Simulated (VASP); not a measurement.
# Rb2InBiF6 (Fm-3m) in VASP: a series of runs

The runs below take Rb2InBiF6 through single point, relaxation of cell and atoms, with PBEsol.

Program: VASP 6.6.1. These are calculated values, not measurements. Logs are shortened: lines on timing, memory, paths and dates and some standing lists are left out, and cuts for length are marked.

### Step 1. The cell of the first run

The structure is cubic, space group Fm-3m (No. 225). Conventional cell: a = 9.569 Å, b = 9.569 Å, c = 9.569 Å, α = 90.00°, β = 90.00°, γ = 90.00°. Rb (site symmetry -43m) has 12 F at 3.39 Å and 4 In at 4.14 Å and 4 Bi at 4.14 Å within 4.5 Å. In (site symmetry m-3m) has 6 F at 2.53 Å within 3.3 Å. Within 3.0 Å of Bi (site symmetry m-3m) lie 6 F at 2.26 Å. F (site symmetry 4mm) has 1 Bi at 2.26 Å and 1 In at 2.53 Å within 3.0 Å.

### Step 2. Single point, PBEsol

The input, INCAR:

```
SYSTEM = Rb2InBiF6
PREC = Accurate
ENCUT = 520
EDIFF = 1E-7
ISMEAR = 0
SIGMA = 0.02
LREAL = .False.
LASPH = .True.
NELM = 100
ALGO = Normal
ISIF = 2
LWAVE = .False.
LCHARG = .True.
GGA = PS
LELF = .True.
LVHAR = .True.
NBANDS = 55
```

The input, KPOINTS:

```
Automatic mesh
0
Gamma
  6 6 6
  0 0 0
```

The input, POSCAR:

```
Rb2InBiF6
1.0
    0.0000000000      4.7845498536      4.7845498536
    4.7845498536      0.0000000000      4.7845498536
    4.7845498536      4.7845498536      0.0000000000
Rb In Bi F
2 1 1 6
Direct
    0.7500000000      0.7500000000      0.7500000000
    0.2500000000      0.2500000000      0.2500000000
    0.5000000000      0.5000000000      0.5000000000
    0.0000000000      0.0000000000      0.0000000000
    0.7642827441      0.2357172559      0.2357172559
    0.2357172559      0.2357172559      0.7642827441
    0.2357172559      0.7642827441      0.7642827441
    0.2357172559      0.7642827441      0.2357172559
    0.7642827441      0.2357172559      0.7642827441
    0.7642827441      0.7642827441      0.2357172559
```

Potentials or basis: VASP PAW PBE potentials, release 64 (Rb_sv, In_d, Bi_d, F).

Command:

```console
$ cat potpaw_PBE.64/Rb_sv/POTCAR potpaw_PBE.64/In_d/POTCAR potpaw_PBE.64/Bi_d/POTCAR potpaw_PBE.64/F/POTCAR > POTCAR
$ mpirun -np 1 vasp_std > vasp.out
```

OUTCAR:

```text
SYSTEM = Rb2InBiF6
   PREC = Accurate
   ENCUT = 520
   EDIFF = 1E-7
   ISMEAR = 0
   LREAL = .False.
   LASPH = .True.
   NELM = 100
   ISIF = 2
   GGA = PS

 ion  position               nearest neighbor table
   1  0.750  0.750  0.750-   7 3.39   9 3.39  10 3.39   5 3.39   8 3.39  10 3.39   5 3.39   6 3.39
                             9 3.39   6 3.39   7 3.39   8 3.39   4 4.14   3 4.14   3 4.14   4 4.14
   2  0.250  0.250  0.250-   5 3.39   9 3.39  10 3.39   7 3.39   8 3.39  10 3.39   6 3.39   7 3.39
                             9 3.39   5 3.39   6 3.39   8 3.39   3 4.14   4 4.14   4 4.14   4 4.14
   3  0.500  0.500  0.500-   5 2.53   6 2.53   7 2.53   8 2.53   9 2.53  10 2.53   2 4.14   2 4.14
                             1 4.14   2 4.14   2 4.14   1 4.14   1 4.14   1 4.14
   4  0.000  0.000  0.000-   5 2.26   6 2.26   7 2.26   8 2.26   9 2.26  10 2.26   1 4.14   1 4.14
                             1 4.14   2 4.14   1 4.14   2 4.14   2 4.14   2 4.14
   5  0.764  0.236  0.236-   4 2.26   3 2.53   2 3.39   1 3.39   1 3.39   2 3.39
   6  0.236  0.236  0.764-   4 2.26   3 2.53   2 3.39   1 3.39   1 3.39   2 3.39
   7  0.236  0.764  0.764-   4 2.26   3 2.53   1 3.39   1 3.39   2 3.39   2 3.39
   8  0.236  0.764  0.236-   4 2.26   3 2.53   2 3.39   1 3.39   1 3.39   2 3.39
   9  0.764  0.236  0.764-   4 2.26   3 2.53   1 3.39   1 3.39   2 3.39   2 3.39
  10  0.764  0.764  0.236-   4 2.26   3 2.53   1 3.39   1 3.39   2 3.39   2 3.39

  LATTYP: Found a face centered cubic cell.
 ALAT       =     9.5690997072

  Lattice vectors:

 A1 = (   0.0000000000,   4.7845498536,   4.7845498536)
 A2 = (   4.7845498536,   0.0000000000,   4.7845498536)
 A3 = (   4.7845498536,   4.7845498536,   0.0000000000)

Analysis of symmetry for initial positions (statically):
=====================================================================
 Subroutine PRICEL returns:
 Original cell was already a primitive cell.

 Routine SETGRP: Setting up the symmetry group for a
 face centered cubic supercell.

 Subroutine GETGRP returns: Found 48 space group operations
 (whereof 48 operations were pure point group operations)
 out of a pool of 48 trial point group operations.

The static configuration has the point symmetry O_h .

Analysis of symmetry for dynamics (positions and initial velocities):
=====================================================================
 Subroutine PRICEL returns:
 Original cell was already a primitive cell.

 Routine SETGRP: Setting up the symmetry group for a
 face centered cubic supercell.

 Subroutine GETGRP returns: Found 48 space group operations
 (whereof 48 operations were pure point group operations)
 out of a pool of 48 trial point group operations.

The dynamic configuration has the point symmetry O_h .

 Subroutine INISYM returns: Found 48 space group operations
 (whereof 48 operations are pure point group operations),
 and found     1 'primitive' translations

----------------------------------------------------------------------------------------

                                     Primitive cell

  volume of cell :     219.0550

  direct lattice vectors                    reciprocal lattice vectors
     0.000000000  4.784549854  4.784549854    -0.104503039  0.104503039  0.104503039
     4.784549854  0.000000000  4.784549854     0.104503039 -0.104503039  0.104503039
     4.784549854  4.784549854  0.000000000     0.104503039  0.104503039 -0.104503039

  length of vectors
     6.766375293  6.766375293  6.766375293     0.181004573  0.181004573  0.181004573

  position of ions in fractional coordinates (direct lattice)
     0.750000000  0.750000000  0.750000000
     0.250000000  0.250000000  0.250000000
     0.500000000  0.500000000  0.500000000
     0.000000000  0.000000000  0.000000000
     0.764282744  0.235717256  0.235717256
     0.235717256  0.235717256  0.764282744
     0.235717256  0.764282744  0.764282744
     0.235717256  0.764282744  0.235717256
     0.764282744  0.235717256  0.764282744
     0.764282744  0.764282744  0.235717256

  ion indices of the primitive-cell ions
   primitive index   ion index
                 1           1
                 2           2
                 3           3
                 4           4
                 5           5
                 6           6
                 7           7
                 8           8
                 9           9
                10          10

----------------------------------------------------------------------------------------

 KPOINTS: Automatic mesh

Automatic generation of k-mesh.
 Grid dimensions read from file:
 generate k-points for:    6    6    6

 Generating k-lattice:

  Cartesian coordinates                     Fractional coordinates (reciprocal lattice)
    -0.017417173  0.017417173  0.017417173     0.166666667  0.000000000  0.000000000
     0.017417173 -0.017417173  0.017417173     0.000000000  0.166666667  0.000000000
     0.017417173  0.017417173 -0.017417173     0.000000000  0.000000000  0.166666667

  Length of vectors
     0.030167429  0.030167429  0.030167429

  Shift w.r.t. Gamma in fractional coordinates (k-lattice)
     0.000000000  0.000000000  0.000000000

 Subroutine IBZKPT returns following result:
 ===========================================

 Found     16 irreducible k-points:

 Following reciprocal coordinates:
            Coordinates               Weight
  0.000000  0.000000  0.000000      1.000000
  0.166667  0.000000  0.000000      8.000000
  0.333333  0.000000  0.000000      8.000000
  0.500000  0.000000  0.000000      4.000000
  0.166667  0.166667  0.000000      6.000000
  0.333333  0.166667  0.000000     24.000000
[... 8 lines left out ...]
 -0.333333  0.333333  0.166667     24.000000
 -0.333333  0.500000  0.166667     12.000000
   k-points           NKPTS =     16   k-points in BZ     NKDIM =     16   number of bands    NBANDS=     55
   number of dos      NEDOS =    301   number of ions     NIONS =     10
   total plane-waves  NPLWV = 125000
   dimension x,y,z NGX =    50 NGY =   50 NGZ =   50
   dimension x,y,z NGXF=   100 NGYF=  100 NGZF=  100
   ions per type =               2   1   1   6
   NGX,Y,Z   is equivalent  to a cutoff of  12.28, 12.28, 12.28 a.u.
   NGXF,Y,Z  is equivalent  to a cutoff of  24.57, 24.57, 24.57 a.u.
 SYSTEM =  Rb2InBiF6
   PREC   = accura    normal or accurate (medium, high low for compatibility)
   ISTART =      0    job   : 0-new  1-cont  2-samecut
   ICHARG =      2    charge: 1-file 2-atom 10-const
   ISPIN  =      1    spin polarized calculation?
   LNONCOLLINEAR =      F non collinear calculations
   LSORBIT =      F    spin-orbit coupling
   LASPH  =      T    aspherical Exc in radial PAW
   ENCUT  =  520.0 eV  38.22 Ry    6.18 a.u.  12.58 12.58 12.58*2*pi/ulx,y,z
   NELM   =    100;   NELMIN=  2; NELMDL= -5     # of ELM steps
   EDIFF  = 0.1E-06   stopping-criterion for ELM
   LREAL  =      F    real-space projection
   EDIFFG = 0.1E-05   stopping-criterion for IOM
   NSW    =      0    number of steps for IOM
   IBRION =     -1    ionic relax: 0-MD 1-quasi-New 2-CG
   NFREE  =      0    steps in history (QN), initial steepest desc. (CG)
   ISIF   =      2    stress and relaxation
   ISYM   =      2    0-nonsym 1-usesym 2-fastsym
   POTIM  = 0.5000    time-step for ionic-motion
   TEBEG  =    0.0;   TEEND  =   0.0 temperature during run
   PSTRESS=    0.0 pullay stress
   NELECT =      88.0000    total number of electrons
   NUPDOWN=      -1.0000    fix difference up-down
   EMIN   =  10.00;   EMAX   =-10.00  energy-range for DOS
   EFERMI =   0.00;   METHOD = LEGACY
   ISMEAR =     0;   SIGMA  =   0.02  broadening in eV -4-tet -1-fermi 0-gaus
   EFERMI_NEDOS =   21; number of points for ismear=-14 and -15
   IALGO  =     38    algorithm
   IMIX   =      4    mixing-type and parameters
     AMIX     =   0.40;   BMIX     =  1.00
     AMIX_MAG =   1.60;   BMIX_MAG =  1.00
  volume/ion in A,a.u.               =      21.91       147.83
  Fermi-wavevector in a.u.,A,eV,Ry     =   1.207957  2.282707 19.853063  1.459159
  Thomas-Fermi vector in A             =   2.343579
   LORBIT       =      0    0 simple, 1 ext, 2 COOP (PROOUT), +10 PAW based schemes
   GGA     = PS    functional components
   LHFCALC =     F    Hartree Fock is set to
   AEXX    =    0.0000 exact exchange contribution
   IVDW    =     0    specifies the selected vdW correction
   LEPSILON=     F    determine dielectric tensor
   LRPA    =     F    only Hartree local field effects (RPA)
 non-spin polarized calculation
 Gauss-broadening in eV      SIGMA  =   0.02
  energy-cutoff  :      520.00
  volume of cell :      219.06
 maximum number of plane-waves:      5961
   NGX = 25   NGY = 25   NGZ = 25

 number of electron      88.0000011 magnetization

 Free energy of the ion-electron system (eV)
  ---------------------------------------------------
  ext. energy  EPLUGINS =         0.00000000
  ---------------------------------------------------
  free energy    TOTEN  =       -44.52579148 eV

  energy without entropy =      -44.52579148  energy(sigma->0) =      -44.52579148

 E-fermi :   2.4848     XC(G=0):  -8.4310

 val. band max:        2.3477511242   @ k =   0.0000   0.0000   0.0000
 cond. band min:       4.3091905558   @ k =   0.0000   0.0000   0.0000
 fundamental gap:      1.9614394316
 Fermi energy:         2.4847901060

 k-point     1 :       0.0000    0.0000    0.0000
  band No.  band energies     occupation
      1     -25.1269      2.00000
      2     -25.1154      2.00000
      3     -22.0700      2.00000
      4     -22.0700      2.00000
      5     -21.3461      2.00000
      6     -21.2544      2.00000
[... 47 lines left out ...]
     54       8.5261      0.00000
[... 869 lines left out ...]
     54       8.5276      0.00000
     55       8.7938      0.00000

------------------------ aborting loop because EDIFF is reached ----------------------------------------

  FORCE on cell =-STRESS in cart. coord.  units (eV):
  Direction    XX          YY          ZZ          XY          YZ          ZX
  --------------------------------------------------------------------------------------
  -------------------------------------------------------------------------------------
  Total       -0.1411444     -0.1411444     -0.1411444     -0.0000000      0.0000000     -0.0000000
  in kB       -1.0323356     -1.0323356     -1.0323356     -0.0000000      0.0000000     -0.0000000
  external PRESSURE =      -1.0323356 kB  Pullay stress =       0.0000000 kB

 VOLUME and BASIS-vectors are now :
 -----------------------------------------------------------------------------
  energy-cutoff  :      520.00
  volume of cell :      219.06
      direct lattice vectors                 reciprocal lattice vectors
     0.000000000  4.784549854  4.784549854    -0.104503039  0.104503039  0.104503039
     4.784549854  0.000000000  4.784549854     0.104503039 -0.104503039  0.104503039
     4.784549854  4.784549854  0.000000000     0.104503039  0.104503039 -0.104503039

 POSITION                                       TOTAL-FORCE (eV/Angst)
 -----------------------------------------------------------------------------------
      7.17682      7.17682      7.17682         0.000000     -0.000000      0.000000
      2.39227      2.39227      2.39227        -0.000000     -0.000000     -0.000000
      4.78455      4.78455      4.78455         0.000000      0.000000      0.000000
      0.00000      0.00000      0.00000         0.000000      0.000000      0.000000
      2.25560      4.78455      4.78455         0.031520      0.000000      0.000000
      4.78455      4.78455      2.25560         0.000000      0.000000      0.031520
      7.31350      4.78455      4.78455        -0.031520      0.000000      0.000000
      4.78455      2.25560      4.78455         0.000000      0.031520      0.000000
      4.78455      7.31350      4.78455         0.000000     -0.031520      0.000000
      4.78455      4.78455      7.31350         0.000000      0.000000     -0.031520
 -----------------------------------------------------------------------------------
    total drift:                               -0.000000     -0.000000     -0.000000

  FREE ENERGIE OF THE ION-ELECTRON SYSTEM (eV)
  ---------------------------------------------------
  free  energy   TOTEN  =       -44.5257914796 eV

  energy  without entropy=      -44.5257914796  energy(sigma->0) =      -44.52579148
```

Run time: 2.8 min. Hardware: 1 thread of Intel Xeon 6975P-C (Granite Rapids), shared host; peak memory 0.45 GiB.

Results:

```
Free energy            : -44.5258 eV
Pressure               : -0.1 GPa
Largest force          : 0.032 eV/Å
Band gap on the k mesh : 1.96 eV
```

Forces on the atoms (eV/Å):
```
Rb   0.000  0.000  0.000
Rb   0.000  0.000  0.000
In   0.000  0.000  0.000
Bi   0.000  0.000  0.000
F    0.032  0.000  0.000
F    0.000  0.000  0.032
F   -0.032  0.000  0.000
F    0.000  0.032  0.000
F    0.000 -0.032  0.000
F    0.000  0.000 -0.032
```

Levels at points of the mesh, in eV from the valence-band top:
| k point | band 42 | band 43 | band 44 | band 45 | band 46 | band 47 |
| --- | --- | --- | --- | --- | --- | --- |
| (0.00, 0.00, 0.00) | -4.42 | -4.42 | 0.00 | 1.96 | 1.96 | 1.96 |
| (0.50, 0.00, 0.00) | -4.51 | -3.07 | -1.53 | 3.09 | 3.09 | 3.23 |
| (0.50, 0.50, 0.00) | -4.43 | -2.82 | -0.66 | 2.05 | 2.54 | 2.54 |

Caveat: the PAW data sets were made with another functional, which shifts forces and pressure a little; spin-orbit coupling is left out, which moves the levels of the heavy elements. A k mesh can miss the band edges.

### Step 3. Relaxation of cell and atoms, PBEsol

This run uses another cell than the first one, of 23.18 Å³/atom.

The input, INCAR:

```
SYSTEM = Rb2InBiF6
PREC = Accurate
ENCUT = 600
EDIFF = 1E-7
ISMEAR = 0
SIGMA = 0.02
LREAL = .FALSE.
LASPH = .TRUE.
NELM = 100
ALGO = Normal
ISIF = 3
LWAVE = .FALSE.
LCHARG = .FALSE.
GGA = PS
IBRION = 2
NSW = 100
EDIFFG = -0.005
```

The input, KPOINTS:

```
regular mesh
0
G
  6 6 6
  0 0 0
```

The input, POSCAR:

```
Rb2InBiF6
1.0
    0.0000000000      4.8758610000      4.8758610000
    4.8758610000      0.0000000000      4.8758610000
    4.8758610000      4.8758610000      0.0000000000
Rb In Bi F
2 1 1 6
Direct
    0.7500000000      0.7500000000      0.7500000000
    0.2500000000      0.2500000000      0.2500000000
    0.5000000000      0.5000000000      0.5000000000
    0.0000000000      0.0000000000      0.0000000000
    0.7662520000      0.2337480000      0.2337480000
    0.2337480000      0.2337480000      0.7662520000
    0.2337480000      0.7662520000      0.7662520000
    0.2337480000      0.7662520000      0.2337480000
    0.7662520000      0.2337480000      0.7662520000
    0.7662520000      0.7662520000      0.2337480000
```

Potentials or basis: VASP PAW PBE potentials, release 64 (Rb_sv, In_d, Bi_d, F).

Command:

```console
$ cat potpaw_PBE.64/Rb_sv/POTCAR potpaw_PBE.64/In_d/POTCAR potpaw_PBE.64/Bi_d/POTCAR potpaw_PBE.64/F/POTCAR > POTCAR
$ mpirun -np 1 vasp_std > vasp.out
```

It took 17 min on 1 thread of Intel Xeon 6975P-C (Granite Rapids), shared host; peak memory 0.63 GiB.

It converged, with:

```
Free energy                           : -44.5559 eV
Relaxed volume                        : 21.78 Å³/atom
Relaxed cell                          : a = 6.753 Å, b = 6.753 Å, c = 6.753 Å, α = 60.00°, β = 60.00°, γ = 60.00°
Space group after relaxing (to 0.1 Å) : Fm-3m (No. 225)
Energy gained by relaxing             : 8.3 meV/atom
Ionic steps                           : 7
Pressure after relaxing               : 0.0 GPa
Band gap on the k mesh                : 1.91 eV
```

Forces in eV/Å, atoms in the order of the input:
```
Rb   0.000  0.000  0.000
Rb   0.000  0.000  0.000
In   0.000  0.000  0.000
Bi   0.000  0.000  0.000
F   -0.002  0.000  0.000
F    0.000  0.000 -0.002
F    0.002  0.000  0.000
F    0.000 -0.002  0.000
F    0.000  0.002  0.000
F    0.000  0.000  0.002
```

The path:
```
step  energy change (eV)  largest force (eV/Å)  pressure (GPa)  volume (Å³)
   1              0.0000                0.0898           -1.89       231.84
   2             -0.0600                0.2150           -0.23       222.80
   3             -0.0602                0.2368           -0.11       222.21
   4             -0.0739                0.1502           -0.06       220.37
   5             -0.0826                0.0076            0.06       217.28
   6             -0.0826                0.0120            0.05       217.38
   7             -0.0827                0.0024           -0.04       217.77
```

Final structure:
```
Rb In Bi F
1.0
     0.00000    4.77514    4.77514
     4.77514    0.00000    4.77514
     4.77514    4.77514    0.00000
Rb In Bi F
2 1 1 6
Direct
  0.75000 0.75000 0.75000
  0.25000 0.25000 0.25000
  0.50000 0.50000 0.50000
  0.00000 0.00000 0.00000
  0.76370 0.23630 0.23630
  0.23630 0.23630 0.76370
  0.23630 0.76370 0.76370
  0.23630 0.76370 0.23630
  0.76370 0.23630 0.76370
  0.76370 0.76370 0.23630
```

Levels at points of the mesh, in eV from the valence-band top:
| k point | band 42 | band 43 | band 44 | band 45 | band 46 | band 47 |
| --- | --- | --- | --- | --- | --- | --- |
| (0.00, 0.00, 0.00) | -4.48 | -4.48 | 0.00 | 1.91 | 1.91 | 1.91 |
| (0.50, 0.00, 0.00) | -4.58 | -3.14 | -1.53 | 3.03 | 3.03 | 3.22 |
| (0.50, 0.50, 0.00) | -4.49 | -2.88 | -0.64 | 2.01 | 2.49 | 2.49 |

Caveat: the PAW data sets were made with another functional, which shifts forces and pressure a little; spin-orbit coupling is left out, which moves the levels of the heavy elements. A k mesh can miss the band edges.

[end of part 1 of 2]
